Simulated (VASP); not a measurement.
# BaAs: structure and properties in VASP

What structure does BaAs take at this level, and what are its properties? The steps: relaxing cell and atoms (PBE), second relaxation, density, ELF and potential (PBE), band structure (PBE), total and projected DOS (PBE), optical spectrum (PBE), band structure (r2SCAN), band structure (TB-mBJ) and density of states (PBE), changed input. The cell is invented: other elements were put on sites of a known structure type. It may not be a known or stable phase.

Calculated with VASP 6.6.1; PBE; plane waves and PAW (Ba_sv, As), in the first sound run; inputs show where later runs differ.

**1. The starting structure**

Before any relaxation, the start is as follows. The structure is cubic, space group Pm-3m (No. 221). The conventional cell has a = 4.025 Å, b = 4.025 Å, c = 4.025 Å, α = 90.00°, β = 90.00°, γ = 90.00°. Ba has 8 As at 3.49 Å nearest. Nearest to As lie 8 Ba at 3.49 Å. Farther neighbours are not listed.

**2. Relaxing cell and atoms (PBE)**

The start need not lie at this functional's minimum. ISIF = 3 frees volume, shape and positions, and EDIFFG sets the threshold on forces and stress at which the search stops. PBE, the usual starting point, adds the gradient of the density.

File INCAR:

```
SYSTEM = BaAs
PREC = Accurate
ENCUT = 400
EDIFF = 1E-06
NELM = 100
ISMEAR = -1
SIGMA = 0.05
LREAL = .FALSE.
ALGO = Normal
GGA = PE
LORBIT = 11
LWAVE = .FALSE.
LCHARG = .FALSE.
IBRION = 2
NSW = 60
ISIF = 3
EDIFFG = -0.01
```

File POSCAR:

```
BaAs
1.0
    4.0245855900      0.0000000000      0.0000000000
    0.0000000000      4.0245855900      0.0000000000
    0.0000000000      0.0000000000      4.0245855900
Ba As
1 1
Direct
    0.0000000000      0.0000000000      0.0000000000
    0.5000000000      0.5000000000      0.5000000000
```

File KPOINTS:

```
Automatic mesh
0
Gamma
5 5 5
0 0 0
```

PAW data sets: Ba_sv and As (PBE family, release 64).

Launch:

```console
$ mpirun -np 1 vasp_std
```

The runs that follow: second relaxation; density, ELF and potential (PBE); band structure (PBE); total and projected DOS (PBE); optical spectrum (PBE); band structure (r2SCAN); band structure (TB-mBJ); density of states (PBE), changed input.

**Question.** What will these runs give for the relaxed volume?

With PBE, BaAs relaxes to 33.08 Å³/atom in space group Pm-3m (held by the symmetry of the run) and comes out as a metal. Not obtained: band structure (TB-mBJ), because the run did not converge. Band structure (PBE): Of the bands kept, 3 cross the Fermi level on this path.

| Quantity | Value |
| --- | --- |
| relaxed volume | 33.08 Å³/atom |
| band gap | none, a metal |
| band gap (r2SCAN) | none, a metal |

Band structure (r2SCAN): Of the bands kept, 3 cross the Fermi level on this path. The other levels ran on the cell relaxed with PBE, and without spin-orbit coupling unless named. Spin-orbit coupling is left out, and with elements this heavy it would split and shift bands near the Fermi level. The k-sampling is coarse for a metal, so the Fermi level, pressures and the shape of the cell carry errors. With an odd electron count and no spin the cell is a metal by construction. No search among competing phases was made. All values are for a static lattice at zero temperature.

Wall times in the study that this comes from, which may hold more runs than are used here (VASP, BaAs, 2 atoms, cutoff 400 eV), all on 1 MPI rank of AMD EPYC 7R43 (Zen 3), shared host:

| run | level | k-mesh | runs | wall time |
| --- | --- | --- | --- | --- |
| cell relaxation | PBE | 5×5×5 | 2 | 7.6 to 13 s each |
| SCF | PBE | 5×5×5 | 1 | 7.8 s |
| SCF and bands | PBE | 5×5×5 | 1 | 33 s |
| SCF and DOS | PBE | 7×7×7 | 1 | 12 s |
| SCF and optical response | PBE | 7×7×7 | 1 | 20 s |
| SCF and bands | r2SCAN | 5×5×5 | 1 | 2.5 min |
| SCF and bands (not converged) | TB-mBJ | 5×5×5 | 1 | 4 min |
| SCF and DOS (altered settings) | PBE | 2×2×2 | 1 | 4 s |

[Lines on the potential files, build, host, timing and source positions are cut from VASP's logs without a mark.]

[Logs are printed without paths, hosts, clocks, repeated set-up lines and the standing remarks that a program may print on its own settings, such as how far it seeks lower states.]

[Hosts, paths, dates, database ids (printed as entryN), source tags and the programs' standing remarks are cut or masked in the printed files.]

[A measured line is paired with the nearest computed mode of its activity, which favours agreement.]

[In band tables of VASP the shares of atoms and orbitals are scaled to a sum of 1 inside the atoms' spheres.]
